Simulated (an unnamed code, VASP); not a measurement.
## Al2CoO4 (Fd-3m) in two plane-wave programs

Aim: how closely do two programs agree when they are given the same cell, functional and k mesh? The cell is taken from a series of runs on this material, whose earlier steps may have relaxed, scaled, displaced or heated it; both programs get it as it stands.

Main program and level: unnamed code; plane waves, with VASP 6.6.1 beside it; PBEsol, DFT+U.

## 1. Set-up

The structure is cubic, space group Fd-3m (No. 227). Conventional cell: a = 8.080 Å, b = 8.080 Å, c = 8.080 Å, α = 90.00°, β = 90.00°, γ = 90.00°. Nearest to Al lie 6 O at 1.91 Å. Nearest to Co lie 4 O at 1.95 Å. Nearest to O lie 3 Al at 1.91 Å and 1 Co at 1.95 Å. Farther neighbours and most contacts between anions are not listed.

## 2. The unnamed code: relaxation of cell and atoms, PBEsol, DFT+U

The unnamed code runs on its PAW soft_1 files.

The relaxed volume is the usual yardstick between codes: in a stiff, nearly cubic crystal its relative difference is about their pressure difference at one cell divided by the bulk modulus.

Contents of input.yaml:

```yaml
crystal:
  lattice:
    - [0.0, 4.0402036, 4.0402036]
    - [4.0402036, 0.0, 4.0402036]
    - [4.0402036, 4.0402036, 0.0]
  atoms:
    - { symbol: Al, position: [0.125, 0.625, 0.125] }
    - { symbol: Al, position: [0.625, 0.125, 0.125] }
    - { symbol: Al, position: [0.125, 0.125, 0.625] }
    - { symbol: Al, position: [0.125, 0.125, 0.125] }
    - { symbol: Co, position: [0.5, 0.5, 0.5], spin: 3.0 }
    - { symbol: Co, position: [0.75, 0.75, 0.75], spin: -3.0 }
    - { symbol: O, position: [0.88947184, 0.33158449, 0.88947184] }
    - { symbol: O, position: [0.36052816, 0.36052816, 0.36052816] }
    - { symbol: O, position: [0.88947184, 0.88947184, 0.33158449] }
    - { symbol: O, position: [0.33158449, 0.88947184, 0.88947184] }
    - { symbol: O, position: [0.91841551, 0.36052816, 0.36052816] }
    - { symbol: O, position: [0.36052816, 0.36052816, 0.91841551] }
    - { symbol: O, position: [0.88947184, 0.88947184, 0.88947184] }
    - { symbol: O, position: [0.36052816, 0.91841551, 0.36052816] }
magnetization:
  spin_polarized: true
  initial_magnetization: 0
  spin_locking: { lock_magnetization: hard }
basis:
  ecutwfc: 420
  xc_grid: 2
hamiltonian:
  xc: pbesol
  hubbard:
    sites: [{ species: Co, l: d, u_eff: 4.0 }]
    projectors: ortho-atomic
  pseudopotentials: { kind: paw, paw: { folder: soft_1 }, xc_functional: pbe }
kpoints:
  mp_grid: { grid: [6, 6, 6] }
scf:
  occupations: { method: fixed }
  max_iter: 100
relax:
  f_tol: 0.005
  max_steps: 60
  cell: {}
output:
  forces: true
  stress: true
checkpoint:
  write: "../cell.run"
  compress: false
  write_wavefunctions: false
  write_every: 100000
```

Started as:

```bash
> dft run input.yaml --threads 4 --pin off --max-ram 9420MiB --backend cpu --events-out ev --progress --plain --runs-dir out
```

Numbers of over 12 decimals in the logs are rounded to 6 here.

The log of the run:

```text
Engine: dft, aarch64-unknown-linux-gnu
Pseudopotentials: kind: paw
Pseudopotential: Al, paw, valence charge 3, recommended cutoff 420 eV (normal), soft_1/Al.paw
Pseudopotential: Co, paw, valence charge 17, recommended cutoff 420 eV (normal), soft_1/Co.paw
Pseudopotential: O, paw, valence charge 6, recommended cutoff 420 eV (normal), soft_1/O.paw
Functional definition: PBEsol
  exchange = pbesol_x
  correlation = pbesol_c
Crystal: 14 atoms, lattice volume = 131.898 Å³
Basis set: ecut = 420 eV, 2637 PW (Γ), exchange–correlation on 80×80×80 points (8 copies of the dense FFT grid, shifted against one another)
Bands: 61, of which v1, the nominal top of the filled ones, is band 47 counted from 1 (46 counted from 0)
Symmetry: 24 space group operations
Space group: F-43m (ITA 216), of the structure as read, at distance tolerance 5.1e-5 Å
Magnetic group: BNS 227.130 (UNI 1632), of the structure as read, at distance tolerance 5.1e-5 Å
k-points: 16 of 216 (time reversal used)
Non-local potential: Al, projectors of the file, l = 0: 2, l = 1: 2, l = 2: 1
Non-local potential: Co, projectors of the file, l = 0: 3, l = 1: 2, l = 2: 3, l = 3: 1
Non-local potential: O, projectors of the file, l = 0: 2, l = 1: 2, l = 2: 1
PAW form: soft (Blöchl's): semilocal exchange-correlation on the pseudo side does not see the compensation charge
PAW frozen core: Al, regenerated for the run's functional, and the local potential with it (the file was generated under x = pbe(κ = 0.804, μ = 0.219515), c = pbe(β = 0.066725))
PAW frozen core: Co, regenerated for the run's functional, and the local potential with it (the file was generated under x = pbe(κ = 0.804, μ = 0.219515), c = pbe(β = 0.066725))
PAW frozen core: O, regenerated for the run's functional, and the local potential with it (the file was generated under x = pbe(κ = 0.804, μ = 0.219515), c = pbe(β = 0.066725))
PAW one-centre angular grid: Al, 110 points (default); XC on 64 Gauss nodes
PAW one-centre angular grid: Co, 590 points (default); XC on 64 Gauss nodes
PAW one-centre angular grid: O, 110 points (default); XC on 64 Gauss nodes
Initial density: superposition of atomic densities (chi_scale 0.1, normalization cell, long waves kept (reshape's long-wave potential 0.23 eV rms))
Starting moments: Σ|m| = 6 μB on 2 of 14 sites
Starting magnetic order: antiferromagnet; an inversion exchanges its spin sublattices: spin-degenerate at every k-point
Initial wavefunctions: pseudopotential atomic-orbital guess
Functional: x = pbesol(κ = 0.804, μ = 0.123457), c = pbesol(β = 0.046)
SCF iter   1: F=—  HF=-16798.047851 eV  |F-HF|=—  |Δ(HF+E_count)|=         —  Δρ=2.44e-1 (↑2.44e-1 ↓2.44e-1)  dr2=1.99e2  dr2_m=2.20e1  M=0.000 μB ∫|m|=2.833 μB  β_m=0.30  ethr=3.10e-3  ⟨swp⟩=4.1  Hψ=6120  notcnv=0  defer=350
preconditioner: auto → Resta (q_TF=auto, 2.579 Å⁻¹)  ε∞=4.5  [insulator: Δε(μ)=0.000 eV  Ē_g=15.163 eV  n_scr=26 (ndim 8)  ℏωp=28.6 eV  f_vac=0.000  ε∞_Penn≈4.5]
spin=Collinear: Resta preconditioning applied to the charge; magnetization (m = ρ↑ − ρ↓) channel mixes plain (no charge-response kernel on spin).
SCF iter   2: F=—  HF=-16783.817725 eV  |F-HF|=—  |Δ(HF+E_count)|=    1.42e1  Δρ=8.21e-2 (↑8.21e-2 ↓8.21e-2)  dr2=1.89e1  dr2_m=1.27e0  M=0.000 μB ∫|m|=5.849 μB  β_m=0.27  ethr=3.10e-3  ⟨swp⟩=4.0  Hψ=4408  notcnv=0  defer=348
SCF iter   3: F=—  HF=-16780.692909 eV  |F-HF|=—  |Δ(HF+E_count)|=    3.12e0  Δρ=4.31e-2 (↑4.31e-2 ↓4.31e-2)  dr2=4.39e0  dr2_m=8.18e-1  M=0.000 μB ∫|m|=5.917 μB  β_m=0.63  ethr=3.10e-3  ⟨swp⟩=3.1  Hψ=3888  notcnv=0  defer=342
SCF iter   4: F=—  HF=-16782.380252 eV  |F-HF|=—  |Δ(HF+E_count)|=    1.69e0  Δρ=1.23e-2 (↑1.23e-2 ↓1.23e-2)  dr2=3.27e-1  dr2_m=1.42e-2  M=0.000 μB ∫|m|=5.957 μB  β_m=0.64  ethr=3.10e-3  ⟨swp⟩=3.0  Hψ=3486  notcnv=0  defer=316
SCF iter   5: F=—  HF=-16782.455086 eV  |F-HF|=—  |Δ(HF+E_count)|=   7.48e-2  Δρ=4.33e-3 (↑4.33e-3 ↓4.33e-3)  dr2=6.57e-2  dr2_m=2.70e-3  M=0.000 μB ∫|m|=5.960 μB  β_m=0.76  ethr=3.48e-4  ⟨swp⟩=3.0  Hψ=3382  notcnv=0  defer=366
SCF iter   6: F=—  HF=-16782.465039 eV  |F-HF|=—  |Δ(HF+E_count)|=   9.95e-3  Δρ=2.40e-3 (↑2.40e-3 ↓2.40e-3)  dr2=1.73e-2  dr2_m=3.48e-4  M=0.000 μB ∫|m|=5.956 μB  β_m=0.75  ethr=6.99e-5  ⟨swp⟩=2.1  Hψ=2746  notcnv=0  defer=366
SCF iter   7: F=—  HF=-16782.462045 eV  |F-HF|=—  |Δ(HF+E_count)|=   2.99e-3  Δρ=5.96e-4 (↑5.94e-4 ↓5.96e-4)  dr2=7.19e-4  dr2_m=3.03e-4  M=0.000 μB ∫|m|=5.954 μB  β_m=0.88  ethr=1.84e-5  ⟨swp⟩=3.0  Hψ=3040  notcnv=0  defer=368
SCF iter   8: F=—  HF=-16782.462129 eV  |F-HF|=—  |Δ(HF+E_count)|=   8.40e-5  Δρ=1.12e-4 (↑1.12e-4 ↓1.04e-4)  dr2=2.46e-5  dr2_m=1.04e-5  M=0.000 μB ∫|m|=5.955 μB  β_m=0.94  ethr=7.65e-7  ⟨swp⟩=2.0  Hψ=2726  notcnv=0  defer=368
[...]
- { symbol: Al, position: [0.625000, 0.125000, 0.125000] }
    - { symbol: Al, position: [0.125000, 0.125000, 0.625000] }
    - { symbol: Al, position: [0.125000, 0.125000, 0.125000] }
    - { symbol: Co, position: [0.500000, 0.500000, 0.500000] }
    - { symbol: Co, position: [0.750000, 0.750000, 0.750000] }
    - { symbol: O, position: [0.889353, 0.331941, 0.889353] }
    - { symbol: O, position: [0.360647, 0.360647, 0.360647] }
[...]
SCF iter   7: F=—  HF=-16782.475592 eV  |F-HF|=—  |Δ(HF+E_count)|=   3.06e-3  Δρ=6.08e-4 (↑6.03e-4 ↓6.08e-4)  dr2=7.57e-4  dr2_m=3.17e-4  M=0.000 μB ∫|m|=5.958 μB  β_m=0.87  ethr=1.92e-5  ⟨swp⟩=3.0  Hψ=3070  notcnv=0  defer=368
SCF iter   8: F=—  HF=-16782.475678 eV  |F-HF|=—  |Δ(HF+E_count)|=   8.66e-5  Δρ=1.20e-4 (↑1.20e-4 ↓1.02e-4)  dr2=2.68e-5  dr2_m=1.11e-5  M=0.000 μB ∫|m|=5.958 μB  β_m=0.94  ethr=8.06e-7  ⟨swp⟩=2.0  Hψ=2725  notcnv=0  defer=368
SCF iter   9: F=—  HF=-16782.475701 eV  |F-HF|=—  |Δ(HF+E_count)|=   2.32e-5  Δρ=6.22e-5 (↑3.39e-5 ↓6.22e-5)  dr2=8.07e-6  dr2_m=1.08e-6  M=0.000 μB ∫|m|=5.958 μB  β_m=0.89  ethr=2.85e-8  ⟨swp⟩=2.0  Hψ=2816  notcnv=0  defer=302
SCF iter  10: F=—  HF=-16782.475701 eV  |F-HF|=—  |Δ(HF+E_count)|=   3.27e-7  Δρ=3.22e-5 (↑3.22e-5 ↓2.66e-5)  dr2=2.94e-6  dr2_m=2.83e-8  M=0.000 μB ∫|m|=5.958 μB  β_m=0.77  ethr=8.58e-9  ⟨swp⟩=2.0  Hψ=3140  notcnv=0  defer=304
SCF iter  11: F=—  HF=-16782.475700 eV  |F-HF|=—  |Δ(HF+E_count)|=   8.12e-7  Δρ=6.40e-6 (↑6.22e-6 ↓6.40e-6)  dr2=1.61e-7  dr2_m=2.65e-9  M=0.000 μB ∫|m|=5.958 μB  β_m=0.81  ethr=3.13e-9  ⟨swp⟩=2.0  Hψ=3096  notcnv=0  defer=304
SCF iter  12: F=-16782.475700 eV  HF=-16782.475700 eV  |F-HF|=1.22e-8  |Δ(HF+E_count)|=   1.77e-8  Δρ=2.13e-6 (↑2.04e-6 ↓2.13e-6)  dr2=1.35e-8  dr2_m=1.98e-10  M=0.000 μB ∫|m|=5.958 μB  ethr=1.06e-10  ⟨swp⟩=2.9  Hψ=3865  notcnv=0
SCF 1 converged in 12 iterations: F = -16782.475700 eV  dr2 = 1.35e-8
a single-point calculation of the run's input, under the relaxation's own `scf.mixing.negative_modes` where the relaxation goes by `scf.lower_state_search: light` itself or types `scf.max_iter`, was made at the relaxed geometry, from the atoms, in 12 SCF iterations in all. It converged +0.0 meV from the relaxation's final energy, with moments (0.00, 0.00, 0.00, 0.00, 2.45, -2.45, -0.04, 0.04, -0.04, -0.04, 0.04, 0.04, -0.04, 0.04 Bohr magnetons, atom by atom), which does not count as lower, and the relaxation's result stands. No further magnetic order was relaxed to its end, and one can end lower (see `relax.adjacent_minimum`).
SCF converged after 4 iterations
Magnetization: 0.0000 μB (47.0000 up, 47.0000 down)
Absolute magnetization: 5.9512 μB (∫|ρ↑−ρ↓|, with the PAW one-centre terms)
Spin contamination: 2.9992 ħ² per cell (⟨S²⟩ above its minimum at these occupations)
Per-site moments (μB) at R_I (Å): [(-1.1086130609564858e-10, 0.791486), (-1.1086129271482092e-10, 0.791486), (-1.1086122908082732e-10, 0.791486), (-1.1086142349336037e-10, 0.791486), (2.448968, 0.807706), (-2.448968, 0.807706), (-0.043296, 0.791486), (0.043296, 0.791487), (-0.043296, 0.791486), (-0.043296, 0.791486), (0.043296, 0.791487), (0.043296, 0.791487), (-0.043296, 0.791486), (0.043296, 0.791487)]
Free energy (F): -16782.475700 eV
Harris-Foulkes:  -16782.475700 eV  (|F-HF|=2.91e-11)
Internal energy: -16782.475700 eV  (E = F + TS)
E sigma→0 (E₀):  -16782.475700 eV
Fermi energy:    8.359612 (↑ 8.359612, ↓ 8.359612) eV
--- Per-component energies (eV) ---
  E_band       = -744.634464
  E_kinetic    = 2043.175009
  E_local      = -10310.173540  (includes V_loc(G=0)·N_el)
  E_nonlocal   = 1341.592471
  E_hartree    = 4383.811647
  E_xc         = -902.630046
  E_vxc        = -1085.608999  (∫ρ·V_xc dr)
  E_hubbard    = 1.274363  (on-site DFT+U / exact-exchange correction)
  E_vhub       = -26.553675  (the Hubbard potential's part of the band-sum identity)
  E_paw        = -6167.727550  (= ΣΔE_a)
  E_vpaw       = -1474.696602  (= ΣTr[D̂ρ^β])
  E_aug_tail   = 0.006334  (compensation charges beyond the density's cutoff)
  E_ewald      = -7172.540086
  E_core_change = 0.735699  (= ΣΔE_core)
  E_smearing   = -0.000000  (= −TS)
  E_closure    = 0.000000  (closes the sum)
  Σ components = -16782.475700   (vs F -16782.475700, Δ=0.00e0)
--- Forces (eV/Å), atoms counted from 1 ---
  atom   1  Al    -0.00000168     0.00000168    -0.00000168
  atom   2  Al     0.00000168    -0.00000168    -0.00000168
  atom   3  Al    -0.00000168    -0.00000168     0.00000168
  atom   4  Al     0.00000168     0.00000168     0.00000168
  atom   5  Co     0.00000000     0.00000000     0.00000000
  atom   6  Co     0.00000000    -0.00000000    -0.00000000
  atom   7  O     -0.00004629     0.00004629    -0.00004629
  atom   8  O     -0.00004756    -0.00004756    -0.00004756
  atom   9  O     -0.00004629    -0.00004629     0.00004629
  atom  10  O      0.00004629    -0.00004629    -0.00004629
  atom  11  O     -0.00004756     0.00004756     0.00004756
  atom  12  O      0.00004756     0.00004756    -0.00004756
  atom  13  O      0.00004629     0.00004629     0.00004629
  atom  14  O      0.00004756    -0.00004756     0.00004756
  max |Σ_I F_I| component: 1.27e-17 eV/Å
--- Stress (GPa, compression-positive) ---
        0.003757      -0.000000      -0.000000
       -0.000000       0.003757       0.000000
       -0.000000       0.000000       0.003757
  P = ⅓ Tr σ = 0.0038 GPa (0.038 kbar)
--- Relaxed structure (4 steps of the walk, 4 accepted, 2 SCFs on fresh bases) ---
  F+E_penalty+E_count = -16782.47570023 eV   max|allowed force component| = 4.756e-5 eV/Å   (the final SCF, on the basis selected at the relaxed cell)
  cell:  # Å, volume = 133.4742 Å³
    - [0, 4.056229, 4.056229]
    - [4.056229, 0, 4.056229]
    - [4.056229, 4.056229, 0]
  atoms:
    - { symbol: Al, position: [0.125000, 0.625000, 0.125000] }
    - { symbol: Al, position: [0.625000, 0.125000, 0.125000] }
    - { symbol: Al, position: [0.125000, 0.125000, 0.625000] }
    - { symbol: Al, position: [0.125000, 0.125000, 0.125000] }
    - { symbol: Co, position: [0.500000, 0.500000, 0.500000] }
    - { symbol: Co, position: [0.750000, 0.750000, 0.750000] }
    - { symbol: O, position: [0.889353, 0.331941, 0.889353] }
    - { symbol: O, position: [0.360647, 0.360647, 0.360647] }
    - { symbol: O, position: [0.889353, 0.889353, 0.331941] }
    - { symbol: O, position: [0.331941, 0.889353, 0.889353] }
    - { symbol: O, position: [0.918059, 0.360647, 0.360647] }
    - { symbol: O, position: [0.360647, 0.360647, 0.918059] }
    - { symbol: O, position: [0.889353, 0.889353, 0.889353] }
    - { symbol: O, position: [0.360647, 0.918059, 0.360647] }
```

Wall time 47 s (4 threads of Arm Neoverse V1, shared host); peak memory 0.66 GiB.

Reading the cycles: dr2 is the Hartree energy of the density residual (eV), the measure of convergence; HF is the Harris–Foulkes estimate of the energy, which meets the free energy F at convergence.

[end of part 1 of 2]

[Lines on the potential files, build, host, timing and source positions are cut from VASP's logs without a mark.]

[Logs are printed without paths, hosts, clocks, repeated set-up lines and the standing remarks that a program may print on its own settings, such as how far it seeks lower states.]

[Hosts, paths, dates, database ids (printed as entryN), source tags and the programs' standing remarks are cut or masked in the printed files.]

[VASP runs that did not converge can be left out without a line of their own.]
